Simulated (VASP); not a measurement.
# Mg3Si4H2O12 (Talc) with PBEsol: from relaxation to properties, part 2 of 7

Aim: relax Mg3Si4H2O12 (Talc), then compute properties on the relaxed cell. The start is a cell from a database of measured crystal structures.

VASP 6.6.1; PBEsol; plane waves and PAW (Mg, Si, H, O).

Still holding for the runs below: The bonds form layers, held to each other by dispersion, which PBEsol lacks, so the spacing between them is unreliable.

So far: Set-up; Full relaxation (PBEsol).

### Step 2. Full relaxation (PBEsol) (continued)

The steps of the relaxation (22 of 54):

| step | energy less that of the first step (eV) | largest force (eV/Å) | pressure (GPa) | volume (Å³) |
| --- | --- | --- | --- | --- |
| 1 | 0.0000 | 10.2693 | 6.56 | 226.89 |
| 4 | 1.8634 | 7.1692 | -2.87 | 232.90 |
| 6 | -1.1024 | 0.8983 | 1.84 | 228.39 |
| 9 | -1.1185 | 0.6037 | -1.29 | 232.23 |
| 11 | -1.1370 | 0.3270 | -0.72 | 231.36 |
| 14 | -1.1481 | 0.1985 | 0.05 | 230.63 |
| 16 | -1.1498 | 0.0958 | -0.03 | 230.61 |
| 19 | -1.1542 | 0.0652 | 0.00 | 230.43 |
| 21 | -1.1544 | 0.0360 | -0.01 | 230.41 |
| 24 | -1.1547 | 0.0324 | 0.07 | 230.38 |
| 26 | -1.1549 | 0.0700 | 0.06 | 230.48 |
| 29 | -1.1551 | 0.0375 | 0.01 | 230.62 |
| 31 | -1.1554 | 0.0598 | -0.11 | 230.84 |
| 34 | -1.1559 | 0.0272 | 0.01 | 230.93 |
| 36 | -1.1562 | 0.0317 | 0.11 | 231.00 |
| 39 | -1.1565 | 0.0394 | 0.17 | 231.26 |
| 41 | -1.1568 | 0.0354 | 0.01 | 231.61 |
| 44 | -1.1570 | 0.0338 | -0.10 | 231.86 |
| 46 | -1.1572 | 0.0234 | -0.05 | 231.89 |
| 49 | -1.1573 | 0.0151 | 0.06 | 231.85 |
| 51 | -1.1574 | 0.0194 | 0.01 | 231.95 |
| 54 | -1.1575 | 0.0094 | -0.01 | 232.04 |

| cell as run | before | after | change |
| --- | --- | --- | --- |
| a (Å) | 5.290 | 5.306 | +0.3 % |
| b (Å) | 5.291 | 5.306 | +0.3 % |
| c (Å) | 9.460 | 9.617 | +1.7 % |
| α (°) | 85.27 | 85.36 | +0.1 % |
| β (°) | 81.32 | 81.44 | +0.1 % |
| γ (°) | 60.10 | 60.07 | -0.0 % |
| volume (Å³/atom) | 10.80 | 11.05 | +2.3 % |

The atoms that moved most (Å, as changes of fractional coordinates times the final cell):

| atom | dx | dy | dz | length |
| --- | --- | --- | --- | --- |
| H9 | 0.013 | -0.016 | -0.089 | 0.091 |
| H8 | -0.013 | 0.016 | 0.089 | 0.091 |
| O19 | 0.010 | -0.023 | 0.038 | 0.046 |
| O18 | -0.010 | 0.023 | -0.038 | 0.046 |
| Si7 | -0.004 | -0.001 | 0.043 | 0.043 |
| Si6 | 0.004 | 0.001 | -0.043 | 0.043 |
| Si5 | -0.002 | 0.000 | 0.042 | 0.042 |
| Si4 | 0.002 | 0.000 | -0.042 | 0.042 |

Final coordinates:

```cif
data_structure
_symmetry_space_group_name_H-M 'P 1'
_symmetry_Int_Tables_number 1
_cell_length_a 5.3065
_cell_length_b 5.3063
_cell_length_c 9.6165
_cell_angle_alpha 85.360
_cell_angle_beta 81.441
_cell_angle_gamma 60.067
_cell_volume 232.04
loop_
_atom_site_label
_atom_site_type_symbol
_atom_site_fract_x
_atom_site_fract_y
_atom_site_fract_z
_atom_site_occupancy
Mg1 Mg 0.00000 0.00000 0.00000 1
Mg2 Mg 0.33276 0.33365 0.00008 1
Mg3 Mg 0.66724 0.66635 0.99992 1
Si4 Si 0.25878 0.99491 0.28649 1
Si5 Si 0.74122 0.00509 0.71351 1
Si6 Si 0.59176 0.32845 0.28656 1
Si7 Si 0.40824 0.67155 0.71344 1
H8 H 0.94339 0.66524 0.21233 1
H9 H 0.05661 0.33476 0.78767 1
O10 O 0.63616 0.33140 0.11489 1
O11 O 0.36384 0.66860 0.88511 1
O12 O 0.97125 0.66519 0.10999 1
O13 O 0.02875 0.33481 0.89001 1
O14 O 0.30404 0.99748 0.11485 1
O15 O 0.69596 0.00252 0.88515 1
O16 O 0.91010 0.13796 0.34450 1
O17 O 0.08990 0.86204 0.65550 1
O18 O 0.38737 0.18318 0.34538 1
O19 O 0.61263 0.81682 0.65462 1
O20 O 0.43278 0.66076 0.34511 1
O21 O 0.56722 0.33924 0.65489 1
```

A gap read on the k-mesh alone can miss the band edges.

This step gave:

```
electrons                              : 96
bands                                  : 69
irreducible k-points                   : 20
symmetry operations                    : 2
free energy (TOTEN)                    : -152.5967 eV
Fermi energy                           : 1.286 eV
pressure                               : -0.01135 GPa
metallic, judged on the points sampled : no
valence top at k                       : 0, 0, 0
conduction bottom at k                 : 0, 0, 0
least direct gap at k                  : 0, 0, 0
SCF cycles over all ionic steps        : 334
gap on the k-mesh                      : 5.225 eV
least direct gap on the k-mesh         : 5.225 eV
```

It ends with a largest force of 0.009 eV/Å and a pressure of -0.01 GPa. The volume lies +2.3 % from that of the database's start.

### Step 3. Second relaxation

A relaxation keeps the plane waves of the cell it began with, so it is repeated from the new cell, on a basis made for it.

File INCAR:

```
SYSTEM = Mg3Si4H2O12
PREC = Accurate
ENCUT = 520
EDIFF = 1E-06
NELM = 100
ISMEAR = 0
SIGMA = 0.05
LREAL = Auto
ALGO = Fast
GGA = PS
NBANDS = 69
LORBIT = 11
LWAVE = .FALSE.
LCHARG = .FALSE.
KPAR = 4
NCORE = 2
IBRION = 2
NSW = 60
ISIF = 3
EDIFFG = -0.01
```

File POSCAR:

```
Mg3Si4H2O12
1.0
    5.3064839953      0.0010325878     -0.0002659038
    2.6469146922      4.5990359472     -0.0012745897
    1.4316154895      0.0763460792      9.5090657160
Mg Si H O
3 4 2 12
Direct
    0.0000000000      0.0000000000      0.0000000000
    0.3327552629      0.3336483735      0.0000784433
    0.6672447371      0.6663516265      0.9999215567
    0.2587767864      0.9949074565      0.2864896943
    0.7412232136      0.0050925435      0.7135103057
    0.5917590999      0.3284500277      0.2865641775
    0.4082409001      0.6715499723      0.7134358225
    0.9433944591      0.6652383398      0.2123341176
    0.0566055409      0.3347616602      0.7876658824
    0.6361581501      0.3314004489      0.1148928442
    0.3638418499      0.6685995511      0.8851071558
    0.9712460305      0.6651873711      0.1099916313
    0.0287539695      0.3348126289      0.8900083687
    0.3040360138      0.9974795086      0.1148465574
    0.6959639862      0.0025204914      0.8851534426
    0.9101017047      0.1379583435      0.3445013154
    0.0898982953      0.8620416565      0.6554986846
    0.3873669884      0.1831762006      0.3453819710
    0.6126330116      0.8168237994      0.6546180290
    0.4327834380      0.6607620031      0.3451108651
    0.5672165620      0.3392379969      0.6548891349
```

File KPOINTS:

```
Automatic mesh
0
Gamma
4 4 2
0 0 0
```

Potentials, in the order of the species: Mg, Si, H and O (PBE family, release 64).

Run with:

```sh
$ mpirun -np 8 vasp_std
```

Log:

```text
[banner, memory and clock lines left out]
running    8 mpi-ranks, on    1 nodes
 distrk:  each k-point on    2 cores,    4 groups
 distr:  one band on    2 cores,    1 groups

 POSCAR found type information on POSCAR MgSiH O
 POSCAR found :  4 types and      21 ions
 [... a notice as in an earlier step ...]

 LDA part: xc-table for (Slater+PW92), standard interpolation
 POSCAR, INCAR and KPOINTS ok, starting setup
 FFT: planning ... GRIDC
 FFT: planning ... GRID_SOFT
 FFT: planning ... GRID
 WAVECAR not read
 entering main loop
       N       E                     dE             d eps       ncg     rms          rms(c)
DAV:   1     0.523657301324E+03    0.52366E+03   -0.49554E+04  2848   0.128E+03
DAV:   2    -0.129815105453E+03   -0.65347E+03   -0.63217E+03  3371   0.294E+02
DAV:   3    -0.169653013740E+03   -0.39838E+02   -0.39597E+02  3472   0.749E+01
DAV:   4    -0.170135496298E+03   -0.48248E+00   -0.48158E+00  3416   0.904E+00
DAV:   5    -0.170143265145E+03   -0.77688E-02   -0.77639E-02  3448   0.111E+00    0.310E+01
RMM:   6    -0.152653774478E+03    0.17489E+02   -0.56595E+01  2760   0.249E+01    0.127E+01
RMM:   7    -0.152726350738E+03   -0.72576E-01   -0.48675E+00  2760   0.687E+00    0.653E+00
RMM:   8    -0.152596762200E+03    0.12959E+00   -0.55322E-01  2760   0.344E+00    0.106E+00
RMM:   9    -0.152598203831E+03   -0.14416E-02   -0.11197E-01  2760   0.126E+00    0.491E-01
RMM:  10    -0.152607879969E+03   -0.96761E-02   -0.60569E-02  2760   0.816E-01    0.431E-01
RMM:  11    -0.152604896232E+03    0.29837E-02   -0.12558E-02  2760   0.419E-01    0.341E-02
RMM:  12    -0.152605243999E+03   -0.34777E-03   -0.25442E-03  2760   0.193E-01    0.539E-02
RMM:  13    -0.152605265925E+03   -0.21927E-04   -0.46886E-04  2806   0.691E-02    0.107E-02
RMM:  14    -0.152605280484E+03   -0.14559E-04   -0.11201E-04  2938   0.299E-02    0.798E-03
RMM:  15    -0.152605283526E+03   -0.30417E-05   -0.12866E-05  2744   0.134E-02    0.116E-02
RMM:  16    -0.152605281543E+03    0.19836E-05   -0.14403E-05  2760   0.130E-02    0.328E-03
RMM:  17    -0.152605281709E+03   -0.16632E-06   -0.16044E-06  1884   0.458E-03
   1 F= -.15260528E+03 E0= -.15260528E+03  d E =-.152605E+03
 curvature:   0.00 expect dE= 0.000E+00 dE for cont linesearch  0.000E+00
 trial: gam= 0.00000 g(F)=  0.454E-04 g(S)=  0.111E-04 ort = 0.000E+00 (trialstep = 0.100E+01)
 search vector abs. value=  0.565E-04
 bond charge predicted
       N       E                     dE             d eps       ncg     rms          rms(c)
DAV:   1    -0.152605301145E+03   -0.19602E-04   -0.91349E-03  3114   0.407E-01    0.426E-02
RMM:   2    -0.152605298949E+03    0.21953E-05   -0.23101E-04  2760   0.621E-02    0.170E-02
RMM:   3    -0.152605296772E+03    0.21774E-05   -0.26393E-05  2760   0.215E-02    0.659E-03
RMM:   4    -0.152605296159E+03    0.61339E-06   -0.26844E-06  1937   0.703E-03
   2 F= -.15260530E+03 E0= -.15260530E+03  d E =-.144497E-04
[...]
3 F= -.15260530E+03 E0= -.15260530E+03  d E =-.188184E-04
 curvature:  -0.35 expect dE=-0.161E-04 dE for cont linesearch -0.169E-07
 trial: gam= 0.85212 g(F)=  0.354E-04 g(S)=  0.111E-04 ort =-0.166E-05 (trialstep = 0.626E+00)
 search vector abs. value=  0.847E-04
 bond charge predicted
       N       E                     dE             d eps       ncg     rms          rms(c)
DAV:   1    -0.152605316222E+03   -0.15372E-04   -0.63027E-03  3032   0.336E-01    0.195E-02
RMM:   2    -0.152605323180E+03   -0.69581E-05   -0.11943E-04  2760   0.450E-02    0.947E-03
RMM:   3    -0.152605321912E+03    0.12685E-05   -0.82009E-06  2726   0.128E-02    0.486E-03
RMM:   4    -0.152605321400E+03    0.51191E-06   -0.23929E-06  1836   0.617E-03
   4 F= -.15260532E+03 E0= -.15260532E+03  d E =-.208724E-04
 trial-energy change:   -0.000021  1 .order   -0.000021   -0.000028   -0.000013
 step:   1.1936(harm=  1.1936)  dis= 0.00077  next Energy=  -152.605327 (dE=-0.269E-04)
 reached required accuracy - stopping structural energy minimisation
```

Elapsed: 2.2 min, on 8 MPI ranks of Intel Xeon Platinum 8259CL at 2.50GHz (Skylake/Cascade Lake), shared host; peak memory 2.6 GiB.

OUTCAR, selected parts (step 3):

```text
  LATTYP: Found a triclinic cell.
 ALAT       =    15.3456950517
 B/A-ratio  =     0.3457962695
 C/A-ratio  =     1.2773999587
 COS(alpha) =     0.0103880749
 COS(beta)  =     0.6105089757
 COS(gamma) =     0.7848534712

The static configuration has the point symmetry S_2 .

 Found     20 irreducible k-points:

   dimension x,y,z NGX =    40 NGY =   40 NGZ =   72
   dimension x,y,z NGXF=    80 NGYF=   80 NGZF=  144

   ENCUT  =  520.0 eV  38.22 Ry    6.18 a.u.   9.87  9.87 17.88*2*pi/ulx,y,z

   NELECT =      96.0000    total number of electrons

 E-fermi :   1.2855

 k-point     1 :       0.0000    0.0000    0.0000
  band No.  band energies     occupation
    ...
     44       0.6042      2.00000
     45       1.0417      2.00000
     46       1.0494      2.00000
     47       1.0536      2.00000
     48       1.0707      2.00000
     49       6.2966      0.00000
     50       7.7467      0.00000
     51       9.2138      0.00000
     52       9.3184      0.00000
     53       9.9267      0.00000
    ...

 k-point     2 :       0.2500    0.0000   -0.0000
  band No.  band energies     occupation
    ...
     44       0.6336      2.00000
     45       0.6748      2.00000
     46       0.7092      2.00000
     47       0.7626      2.00000
     48       1.0123      2.00000
     49       7.1324      0.00000
     50       8.2781      0.00000
     51       9.5278      0.00000
     52       9.6268      0.00000
     53      10.1982      0.00000
    ...

  Total        0.0281808      0.0436611      0.0384955      0.0161182     -0.0085625      0.0014759
  in kB        0.1946026      0.3015019      0.2658310      0.1113041     -0.0591284      0.0101918
  external PRESSURE =       0.2539785 kB  Pullay stress =       0.0000000 kB

  energy-cutoff  :      520.00
  volume of cell :      232.01
      direct lattice vectors                 reciprocal lattice vectors
     5.306233591  0.001324041 -0.000109141     0.188484099 -0.108502679 -0.027516914
     2.647042393  4.598676325 -0.001573630    -0.000054303  0.217484546 -0.001721653
     1.431833171  0.075636384  9.509461543     0.000002154  0.000034744  0.105157824

 POSITION                                       TOTAL-FORCE (eV/Angst)
 -----------------------------------------------------------------------------------
      1.43183      0.07564      9.50946         0.000000      0.000000      0.000000
      2.64896      1.53488      0.00021        -0.000532      0.000416     -0.000802
      6.73615      3.14076      9.50757         0.000532     -0.000416      0.000802
      4.41707      4.59726      2.72241        -0.003692      0.002217     -0.004759
      4.96804      0.07838      6.78537         0.003692     -0.002217      0.004759
      4.41946      1.53292      2.72436         0.001192     -0.001508     -0.006160
      4.96565      3.14272      6.78342        -0.001192      0.001508      0.006160
      7.07124      3.07651      2.01816         0.004412      0.000124     -0.003653
      2.31387      1.59913      7.48962        -0.004412     -0.000124      0.003653
      4.41666      1.53376      1.09191        -0.001418     -0.000099     -0.000756
      4.96845      3.14188      8.41587         0.001418      0.000099      0.000756
      7.07206      3.06872      1.04489         0.000195      0.001596      0.004624
      2.31305      1.60692      8.46289        -0.000195     -0.001596     -0.004624
      4.41839      4.59596      1.09043        -0.000043      0.001018     -0.003836
      4.96672      0.07967      8.41735         0.000043     -0.001018      0.003836
      5.68759      0.66155      3.27558        -0.002128      0.000038     -0.003651
      3.69752      4.01409      6.23220         0.002128     -0.000038      0.003651
      3.03483      0.86894      3.28361        -0.001430     -0.000300     -0.000874
      6.35028      3.80670      6.22417         0.001430      0.000300      0.000874
      4.53959      3.06542      3.27996        -0.000029     -0.001196     -0.001192
      4.84552      1.61022      6.22782         0.000029      0.001196      0.001192
 -----------------------------------------------------------------------------------
    total drift:                               -0.000000     -0.000000     -0.000000

  FREE ENERGIE OF THE ION-ELECTRON SYSTEM (eV)
  ---------------------------------------------------
  free  energy   TOTEN  =      -152.6053213996 eV

  energy  without entropy=     -152.6053213996  energy(sigma->0) =     -152.60532140

 total charge
# of ion       s       p       d       tot
------------------------------------------
    1        0.143   0.175   0.077   0.395
    2        0.143   0.176   0.078   0.396
    3        0.143   0.176   0.078   0.396
    4        0.650   0.989   0.000   1.639
    5        0.650   0.989   0.000   1.639
    6        0.650   0.988   0.000   1.638
    7        0.650   0.988   0.000   1.638
    8        0.610   0.122   0.000   0.733
    9        0.610   0.122   0.000   0.733
   10        1.546   3.616   0.000   5.162
   11        1.546   3.616   0.000   5.162
   12        1.543   3.620   0.000   5.163
   13        1.543   3.620   0.000   5.163
   14        1.546   3.616   0.000   5.162
   15        1.546   3.616   0.000   5.162
   16        1.545   3.658   0.000   5.204
   17        1.545   3.658   0.000   5.204
   18        1.545   3.657   0.000   5.203
   19        1.545   3.657   0.000   5.203
   20        1.545   3.658   0.000   5.203
   21        1.545   3.658   0.000   5.203
--------------------------------------------------
tot         22.793  48.374   0.233  71.399

[... 3 parts as in an earlier step ...]

[... 7 further parts left out ...]
```

Little changed from the start: no atom moved by 0.005 Å and no cell edge by 0.1 %.

Numbers from this step:

* free energy (TOTEN): -152.6053 eV
* pressure: 0.02540 GPa
* SCF cycles over all ionic steps: 28
* gap on the k-mesh: 5.226 eV
* least direct gap on the k-mesh: 5.226 eV

It ends with a largest force of 0.006 eV/Å and a pressure of 0.03 GPa. The volume moved by only 0.01 %, so the volume is settled.

[end of part 2 of 7]

[Lines on the potential files, build, host, timing and source positions are cut from VASP's logs without a mark.]

[Logs are printed without paths, hosts, clocks, repeated set-up lines and the standing remarks that a program may print on its own settings, such as how far it seeks lower states.]

[Hosts, paths, dates, database ids (printed as entryN), source tags and the programs' standing remarks are cut or masked in the printed files.]

[A measured line is paired with the nearest computed mode of its activity, which favours agreement.]

[In band tables of VASP the shares of atoms and orbitals are scaled to a sum of 1 inside the atoms' spheres.]
